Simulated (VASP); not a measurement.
# SbP (Fm-3m) in VASP: a series of runs

The runs below take SbP through single point, with PBE.

Program: VASP 6.6.1. These are calculated values, not measurements. Logs are shortened: lines on timing, memory, paths and dates and some standing lists are left out, and cuts for length are marked.

## Step 1: The cell of the first run

The structure is cubic, space group Fm-3m (No. 225). Conventional cell: a = 5.645 Å, b = 5.645 Å, c = 5.645 Å, α = 90.00°, β = 90.00°, γ = 90.00°. Sb (site symmetry m-3m) has 6 P at 2.82 Å within 3.7 Å. Within 3.7 Å of P (site symmetry m-3m) lie 6 Sb at 2.82 Å.

The cell was generated, and may not be a known phase.

## Step 2: Single point, PBE

The input, INCAR:

```
PREC = Accurate ; ENCUT = 500
EDIFF = 1E-6 ; ISMEAR = 0
SIGMA = 0.2 ; LREAL = F
LASPH = T ; NELM = 120
ALGO = Normal ; ISIF = 2
LWAVE = F ; LCHARG = F
GGA = PE ; NBANDS = 12
GGA_COMPAT = F
```

The input, KPOINTS:

```
regular mesh
0
Gamma
  6 6 6
```

The input, POSCAR:

```
SbP
1.0
    0.0000000000      2.8226664033      2.8226664033
    2.8226664033      0.0000000000      2.8226664033
    2.8226664033      2.8226664033      0.0000000000
Sb P
1 1
Direct
    0.0000000000      0.0000000000      0.0000000000
    0.5000000000      0.5000000000      0.5000000000
```

Potentials or basis: VASP PAW PBE potentials, release 64 (Sb, P).

The run is started by

```bash
$ cat potpaw_PBE.64/Sb/POTCAR potpaw_PBE.64/P/POTCAR > POTCAR
$ mpirun -np 1 vasp_std > vasp.out
```

OUTCAR:

```text
PREC = Accurate
   ENCUT = 500
   EDIFF = 1E-6
   ISMEAR = 0
   LREAL = F
   LASPH = T
   NELM = 120
   ISIF = 2
   GGA = PE

 ion  position               nearest neighbor table
   1  0.000  0.000  0.000-   2 2.82   2 2.82   2 2.82   2 2.82   2 2.82   2 2.82
   2  0.500  0.500  0.500-   1 2.82   1 2.82   1 2.82   1 2.82   1 2.82   1 2.82

  LATTYP: Found a face centered cubic cell.
 ALAT       =     5.6453328066

  Lattice vectors:

 A1 = (   0.0000000000,   2.8226664033,   2.8226664033)
 A2 = (   2.8226664033,   0.0000000000,   2.8226664033)
 A3 = (   2.8226664033,   2.8226664033,   0.0000000000)

Analysis of symmetry for initial positions (statically):
=====================================================================
 Subroutine PRICEL returns:
 Original cell was already a primitive cell.

 Routine SETGRP: Setting up the symmetry group for a
 face centered cubic supercell.

 Subroutine GETGRP returns: Found 48 space group operations
 (whereof 48 operations were pure point group operations)
 out of a pool of 48 trial point group operations.

The static configuration has the point symmetry O_h .

Analysis of symmetry for dynamics (positions and initial velocities):
=====================================================================
 Subroutine PRICEL returns:
 Original cell was already a primitive cell.

 Routine SETGRP: Setting up the symmetry group for a
 face centered cubic supercell.

 Subroutine GETGRP returns: Found 48 space group operations
 (whereof 48 operations were pure point group operations)
 out of a pool of 48 trial point group operations.

The dynamic configuration has the point symmetry O_h .

 Subroutine INISYM returns: Found 48 space group operations
 (whereof 48 operations are pure point group operations),
 and found     1 'primitive' translations

----------------------------------------------------------------------------------------

                                     Primitive cell

  volume of cell :      44.9789

  direct lattice vectors                    reciprocal lattice vectors
     0.000000000  2.822666403  2.822666403    -0.177137475  0.177137475  0.177137475
     2.822666403  0.000000000  2.822666403     0.177137475 -0.177137475  0.177137475
     2.822666403  2.822666403  0.000000000     0.177137475  0.177137475 -0.177137475

  length of vectors
     3.991853110  3.991853110  3.991853110     0.306811107  0.306811107  0.306811107

[... 78 lines left out ...]
   ISYM   =      2    0-nonsym 1-usesym 2-fastsym
   POTIM  = 0.5000    time-step for ionic-motion
   TEBEG  =    0.0;   TEEND  =   0.0 temperature during run
   PSTRESS=    0.0 pullay stress
   NELECT =      10.0000    total number of electrons
   NUPDOWN=      -1.0000    fix difference up-down
   EMIN   =  10.00;   EMAX   =-10.00  energy-range for DOS
   EFERMI =   0.00;   METHOD = LEGACY
   ISMEAR =     0;   SIGMA  =   0.20  broadening in eV -4-tet -1-fermi 0-gaus
   EFERMI_NEDOS =   21; number of points for ismear=-14 and -15
   IALGO  =     38    algorithm
   IMIX   =      4    mixing-type and parameters
     AMIX     =   0.40;   BMIX     =  1.00
     AMIX_MAG =   1.60;   BMIX_MAG =  1.00
  volume/ion in A,a.u.               =      22.49       151.77
  Fermi-wavevector in a.u.,A,eV,Ry     =   0.991757  1.874149 13.382445  0.983582
  Thomas-Fermi vector in A             =   2.123521
   LORBIT       =      0    0 simple, 1 ext, 2 COOP (PROOUT), +10 PAW based schemes
   GGA     = PE    functional components
   LHFCALC =     F    Hartree Fock is set to
   AEXX    =    0.0000 exact exchange contribution
   IVDW    =     0    specifies the selected vdW correction
   LEPSILON=     F    determine dielectric tensor
   LRPA    =     F    only Hartree local field effects (RPA)
 non-spin polarized calculation
 Gauss-broadening in eV      SIGMA  =   0.20
  energy-cutoff  :      500.00
  volume of cell :       44.98
 maximum number of plane-waves:      1158
 NGX is ok and might be reduce to    30
   NGX = 15   NGY = 15   NGZ = 15

 number of electron      10.0000001 magnetization

 Free energy of the ion-electron system (eV)
  ---------------------------------------------------
  ext. energy  EPLUGINS =         0.00000000
  ---------------------------------------------------
  free energy    TOTEN  =        -9.26671835 eV

  energy without entropy =       -9.25431858  energy(sigma->0) =       -9.26051847

 E-fermi :   8.0517     XC(G=0): -10.1811

 val. band max:        7.8880023876   @ k =   0.5000   0.0000   0.0000
 cond. band min:       8.2311102816   @ k =  -0.1667   0.1667   0.0000
 fundamental gap:      0.3431078940
 Fermi energy:         8.0517295001

 k-point     1 :       0.0000    0.0000    0.0000
  band No.  band energies     occupation
      1      -5.9329      2.00000
      2       3.7973      2.00000
      3       5.8806      2.00000
      4       5.8806      2.00000
      5       5.8806      2.00000
      6      11.8077      0.00000
      7      11.8077      0.00000
      8      11.8077      0.00000
      9      12.8698      0.00000
     10      12.8698      0.00000
     11      12.8698      0.00000
     12      14.9930      0.00000
[... 211 lines left out ...]
 k-point    16 :      -0.3333    0.5000    0.1667
  band No.  band energies     occupation
      1      -2.5375      2.00000
      2      -0.9374      2.00000
      3       1.7211      2.00000
      4       2.8676      2.00000
      5       6.0426      2.00000
      6      10.3208      0.00000
      7      11.5025      0.00000
      8      14.2363      0.00000
      9      14.2478      0.00000
     10      16.3412      0.00000
     11      18.8271      0.00000
     12      20.0571      0.00000

------------------------ aborting loop because EDIFF is reached ----------------------------------------

  FORCE on cell =-STRESS in cart. coord.  units (eV):
  Direction    XX          YY          ZZ          XY          YZ          ZX
  --------------------------------------------------------------------------------------
  -------------------------------------------------------------------------------------
  Total       -0.1405479     -0.1405479     -0.1405479     -0.0000000     -0.0000000      0.0000000
  in kB       -5.0064073     -5.0064073     -5.0064073     -0.0000000     -0.0000000      0.0000000
  external PRESSURE =      -5.0064073 kB  Pullay stress =       0.0000000 kB

 VOLUME and BASIS-vectors are now :
 -----------------------------------------------------------------------------
  energy-cutoff  :      500.00
  volume of cell :       44.98
      direct lattice vectors                 reciprocal lattice vectors
     0.000000000  2.822666403  2.822666403    -0.177137475  0.177137475  0.177137475
     2.822666403  0.000000000  2.822666403     0.177137475 -0.177137475  0.177137475
     2.822666403  2.822666403  0.000000000     0.177137475  0.177137475 -0.177137475

 POSITION                                       TOTAL-FORCE (eV/Angst)
 -----------------------------------------------------------------------------------
      0.00000      0.00000      0.00000         0.000000      0.000000     -0.000000
      2.82267      2.82267      2.82267        -0.000000     -0.000000      0.000000
 -----------------------------------------------------------------------------------
    total drift:                               -0.000000     -0.000000      0.000000

  FREE ENERGIE OF THE ION-ELECTRON SYSTEM (eV)
  ---------------------------------------------------
  free  energy   TOTEN  =        -9.2667183497 eV

  energy  without entropy=       -9.2543185845  energy(sigma->0) =       -9.26051847
```

OSZICAR:

```text
N       E                     dE             d eps       ncg     rms          rms(c)
DAV:   1     0.224681542257E+02    0.22468E+02   -0.37656E+03   384   0.634E+02
DAV:   2    -0.821074917968E+01   -0.30679E+02   -0.29784E+02   520   0.105E+02
DAV:   3    -0.944102099351E+01   -0.12303E+01   -0.12199E+01   468   0.208E+01
DAV:   4    -0.945038694411E+01   -0.93660E-02   -0.93635E-02   444   0.227E+00
DAV:   5    -0.945047447008E+01   -0.87526E-04   -0.87522E-04   472   0.222E-01    0.414E+00
DAV:   6    -0.926401555535E+01    0.18646E+00   -0.73111E-01   412   0.296E+00    0.250E+00
DAV:   7    -0.926627752974E+01   -0.22620E-02   -0.72355E-02   472   0.127E+00    0.114E+00
DAV:   8    -0.926666186960E+01   -0.38434E-03   -0.57189E-03   444   0.367E-01    0.196E-01
DAV:   9    -0.926668712416E+01   -0.25255E-04   -0.93909E-04   444   0.149E-01    0.672E-02
DAV:  10    -0.926671262371E+01   -0.25500E-04   -0.74733E-05   476   0.542E-02    0.215E-02
DAV:  11    -0.926671840967E+01   -0.57860E-05   -0.16559E-05   460   0.209E-02    0.392E-03
DAV:  12    -0.926671834972E+01    0.59956E-07   -0.96474E-07   308   0.630E-03
   1 F= -.92667183E+01 E0= -.92605185E+01  d E =-.123998E-01
```

stdout:

```text
POSCAR found type information on POSCAR SbP
 POSCAR found :  2 types and       2 ions
 scaLAPACK will be used
 LDA part: xc-table for (Slater+PW92), standard interpolation
 POSCAR, INCAR and KPOINTS ok, starting setup
 FFT: planning ... GRIDC
 FFT: planning ... GRID_SOFT
 FFT: planning ... GRID
 WAVECAR not read
 entering main loop
```

Run time: 19 s. Hardware: 1 thread of Intel Xeon 8259CL, shared host; peak memory 0.17 GiB.

Results:

```yaml
Free_energy: -9.2667 eV
Pressure: -0.5 GPa
Band_gap_on_the_k_mesh: zero (bands 5 and 6 overlap by 0.67 eV)
```

Caveat: spin-orbit coupling is left out, which moves the levels of the heavy elements.

## Step 3: Single point, PBE

The input, INCAR:

```
ALGO = Normal ; EDIFF = 1E-6
ENCUT = 500 ; GGA = PE
GGA_COMPAT = F ; ISIF = 2
ISMEAR = 0 ; LASPH = T
LCHARG = F ; LREAL = F
LWAVE = F ; NBANDS = 12
NELM = 120 ; PREC = Accurate
SIGMA = 0.2
```

The input, KPOINTS:

```
k-points
0
Gamma
  6 6 6
```

The input, POSCAR:

```
SbP
1.0
    0.0000000000      2.8243980135      2.8243980135
    2.8243980135      0.0000000000      2.8243980135
    2.8243980135      2.8243980135      0.0000000000
Sb P
1 1
Direct
    0.5000000000      0.5000000000      0.5000000000
    0.0000000000      0.0000000000      0.0000000000
```

Potentials or basis: VASP PAW PBE potentials, release 64 (Sb, P).

The run is started by

```bash
$ cat potpaw_PBE.64/Sb/POTCAR potpaw_PBE.64/P/POTCAR > POTCAR
$ mpirun -np 1 vasp_std > vasp.out
```

Wall time 19 s (1 thread of Intel Xeon 8259CL, shared host); peak memory 0.17 GiB.

Results (log left out):

```
Free energy            : -9.2664 eV
Pressure               : -0.6 GPa
Band gap on the k mesh : zero (bands 5 and 6 overlap by 0.67 eV)
```

Levels at points of the mesh, in eV from the Fermi level:
| k point | band 2 | band 3 | band 4 | band 5 | band 6 | band 7 | band 8 | band 9 |
| --- | --- | --- | --- | --- | --- | --- | --- | --- |
| (0.00, 0.00, 0.00) | -4.27 | -2.17 | -2.17 | -2.17 | 3.75 | 3.75 | 3.75 | 4.82 |
| (0.50, 0.00, 0.00) | -10.50 | -1.48 | -1.48 | -0.49 | -0.49 | -0.16 | 0.65 | 8.77 |
| (0.50, 0.50, 0.00) | -7.70 | -6.76 | -4.32 | -4.32 | 1.82 | 5.65 | 5.65 | 7.17 |

Caveat: spin-orbit coupling is left out, which moves the levels of the heavy elements.

## Step 4: Single point, PBE

The input, INCAR:

```
PREC     = Accurate       # precision mode
ENCUT    = 500            # plane-wave cutoff, eV
EDIFF    = 1E-6           # SCF threshold, eV
ISMEAR   = 0              # smearing method
SIGMA    = 0.1            # smearing width, eV
LREAL    = False          # projectors in reciprocal space
LASPH    = True           # aspherical terms in the spheres
NELM     = 120            # most SCF steps
ALGO     = Normal         # electronic algorithm
ISIF     = 2              # what is computed and relaxed
LWAVE    = False          # write WAVECAR
LCHARG   = False          # write CHGCAR
GGA      = PE             # functional
NBANDS   = 12             # bands
GGA_COMPAT= False
```

The input, KPOINTS:

```
Automatic mesh
0
Gamma
  6 6 6
```

The input, POSCAR:

```
SbP
1.0
    0.0000000000      2.8226664033      2.8226664033
    2.8226664033      0.0000000000      2.8226664033
    2.8226664033      2.8226664033      0.0000000000
Sb P
1 1
Direct
    0.0000000000      0.0000000000      0.0000000000
    0.5000000000      0.5000000000      0.5000000000
```

The run is started by

```bash
$ cat potpaw_PBE.64/Sb/POTCAR potpaw_PBE.64/P/POTCAR > POTCAR
$ mpirun -np 1 vasp_std > vasp.out
```

Run time: 20 s. Hardware: 1 thread of Intel Xeon 8259CL, shared host; peak memory 0.16 GiB.

It converged, with:

| Quantity | Value |
| --- | --- |
| Free energy | -9.2614 eV |
| Pressure | -0.5 GPa |
| Band gap on the k mesh | zero (bands 5 and 6 overlap by 0.67 eV) |

Levels at points of the mesh, in eV from the Fermi level:
| k point | band 2 | band 3 | band 4 | band 5 | band 6 | band 7 | band 8 | band 9 |
| --- | --- | --- | --- | --- | --- | --- | --- | --- |
| (0.00, 0.00, 0.00) | -4.35 | -2.26 | -2.26 | -2.26 | 3.66 | 3.66 | 3.66 | 4.72 |
| (0.50, 0.00, 0.00) | -10.61 | -1.57 | -1.57 | -0.59 | -0.59 | -0.26 | 0.56 | 8.68 |
| (0.50, 0.50, 0.00) | -7.80 | -6.87 | -4.43 | -4.43 | 1.71 | 5.57 | 5.57 | 7.09 |

Caveat: spin-orbit coupling is left out, which moves the levels of the heavy elements.

## Step 5: The runs side by side

```csv
cell,smearing,gap on the mesh (eV),pressure (GPa)
"a = 3.992 Å, angles 60.0°, 2 atoms",gaussian 0.2 eV,none,-0.5
"a = 3.994 Å, angles 60.0°, 2 atoms",gaussian 0.2 eV,none,-0.6
"a = 3.992 Å, angles 60.0°, 2 atoms",gaussian 0.1 eV,none,-0.5
```

Alike in all rows: task single point; level PBE; potentials or basis VASP PAW PBE potentials, release 64 (Sb, P); no spin polarisation; k mesh 6 × 6 × 6; cutoff (eV) 500.

Caveats: spin-orbit coupling is left out, which moves the levels of the heavy elements.

Absolute energies hang on the potentials; compare differences alone.

The gap in the log of VASP goes by the Fermi energy; the results here count the filled bands.